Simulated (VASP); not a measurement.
A run of VASP 6.6.1:

Contents of INCAR:

```
ALGO = Normal ; EDIFF = 1E-7
ENCUT = 520 ; GGA = PE
ISIF = 2 ; ISMEAR = -1
ISPIN = 2 ; LASPH = True
LCHARG = False ; LMAXMIX = 6
LORBIT = 11 ; LREAL = False
LWAVE = False ; MAGMOM = 2 0 0 0
NBANDS = 29 ; NELM = 120
PREC = Accurate ; SIGMA = 0.05
```

KPOINTS

```
k-points
0
Gamma
  8 8 8
```

POSCAR

```
KPrS2
1.0
    2.0962500000      1.2102705018      7.2973333333
   -2.0962500000      1.2102705018      7.2973333333
    0.0000000000     -2.4205410036      7.2973333333
Pr K S
1 1 2
Direct
    0.5000000000      0.5000000000      0.5000000000
    0.0000000000      0.0000000000      0.0000000000
    0.7638200000      0.7638200000      0.7638200000
    0.2361800000      0.2361800000      0.2361800000
```

Potentials or basis: VASP PAW PBE potentials, release 64 (Pr, K_sv, S).

Launch:

```console
$ cat potpaw_PBE.64/Pr/POTCAR potpaw_PBE.64/K_sv/POTCAR potpaw_PBE.64/S/POTCAR > POTCAR
$ mpirun -np 1 vasp_std > vasp.out
```

Hardware: 1 thread of Intel(R) Xeon(R) Platinum 8488C (Sapphire Rapids) (shared host).

Task: How long does it take, and how much memory?

Result: Wall time 37 min on 1 thread of Intel(R) Xeon(R) Platinum 8488C (Sapphire Rapids) (shared host), peak memory 0.89 GiB. Counts: scf iterations 34, k points 65.
